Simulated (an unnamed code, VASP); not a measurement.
Given: the input of a run of the unnamed code on Mn2FeN2.

Contents of input.yaml:

```yaml
crystal:
  lattice:
    - [2.5975686588, -1.5049275865, 0.0]
    - [2.5975686588, 1.5049275865, 0.0]
    - [-0.014639646, 0.0, 5.8875265062]
  atoms:
    - { symbol: Fe, position: [0.0, 0.0, 0.5], spin: 3.0 }
    - { symbol: Mn, position: [0.6666245, 0.6666245, 0.833071], spin: 4.0 }
    - { symbol: Mn, position: [0.3333755, 0.3333755, 0.166929], spin: 4.0 }
    - { symbol: "N", position: [0.667524, 0.667524, 0.262445] }
    - { symbol: "N", position: [0.332476, 0.332476, 0.737555] }
hamiltonian:
  xc: pbe
  pseudopotentials: { kind: paw }
magnetization:
  spin_polarized: true
kpoints:
  mp_grid: { grid: [10, 10, 5] }
scf:
  occupations: { method: fermi_dirac, width: 0.05 }
output:
  forces: true
  stress: true
  eigenvalues: true
```

Potentials or basis: unnamed-code PAW.

Run with:

```sh
$ dft run input.yaml --threads 2 --pin off --max-ram 5120MiB --backend cpu --events-out ev --progress --plain --runs-dir out
```

Task: Translate it to VASP 6.6.1. Potentials there: VASP PAW PBE potentials, release 64 (Fe, Mn_pv, N).

Result: As run (the cutoff follows the program's own potentials):

File INCAR:

```
ALGO = Normal
EDIFF = 1E-7
ENCUT = 520
GGA = PE
ISIF = 2
ISMEAR = -1
ISPIN = 2
LASPH = True
LCHARG = False
LMAXMIX = 4
LORBIT = 11
LREAL = False
LWAVE = False
MAGMOM = 3 4 4 0 0
NBANDS = 34
NELM = 120
PREC = Accurate
SIGMA = 0.05
```

The input KPOINTS:

```
k-points
0
Gamma
  10 10 5
```

Contents of POSCAR:

```
Mn2FeN2
1.0
    2.5975686588     -1.5049275865      0.0000000000
    2.5975686588      1.5049275865      0.0000000000
   -0.0146396460      0.0000000000      5.8875265062
Fe Mn N
1 2 2
Direct
    0.0000000000      0.0000000000      0.5000000000
    0.6666245000      0.6666245000      0.8330710000
    0.3333755000      0.3333755000      0.1669290000
    0.6675240000      0.6675240000      0.2624450000
    0.3324760000      0.3324760000      0.7375550000
```

Potentials or basis: VASP PAW PBE potentials, release 64 (Fe, Mn_pv, N).

Run with:

```bash
$ cat potpaw_PBE.64/Fe/POTCAR potpaw_PBE.64/Mn_pv/POTCAR potpaw_PBE.64/N/POTCAR > POTCAR
$ mpirun -np 1 vasp_std > vasp.out
```

Both were run:

|  | VASP | unnamed code | unnamed code less VASP |
| --- | --- | --- | --- |
| gap on the k mesh at the Fermi level (eV) | none | none | - |
| pressure (GPa) | 3.0 | 2.3 | -0.69 |
| largest component of the traceless stress (GPa) | 0.60 | 0.06 | -0.538 |
| rms of the force components (eV/Å) | 0.023 | 0.011 | -0.0123 |
| net moment per atom (μB) | 0.33 | 0.33 | +0.005 |
| size of the moment on the site where the two differ most (μB) | 0.36 | 0.30 | -0.064 |

Site moments also hang on the region over which each program counts them. Atom by atom the forces differ by 0.024 eV/Å (rms over components). A gap of «none» marks a metal or a gap that the smearing closes. The two sets of potentials don't hold the same shells in valence.

Caveats: only a ferromagnetic start was run, and an antiferromagnetic order may lie lower in energy; the pressure holds a Pulay correction of +0.4 GPa for the finite cutoff (unnamed code); the starting moments weren't kept (unnamed code).

Cost of the runs:

|  | unnamed code | VASP |
| --- | --- | --- |
| wall time | 28 s | not given |
| run on | 2 threads | 1 core |
| processor | Arm Neoverse V2 | Intel Xeon Platinum 8488C (Sapphire Rapids) |
| launch command | `dft run input.yaml --threads 2 --pin off --max-ram 5120MiB --backend cpu --events-out ev --progress --plain --runs-dir out` | `mpirun -np 1 vasp_std > vasp.out` |

Each time is that of a single run on a shared host, so it is rough. A time includes anything else that the run computed. The unnamed code was a development build. These times show the scale of the cost.
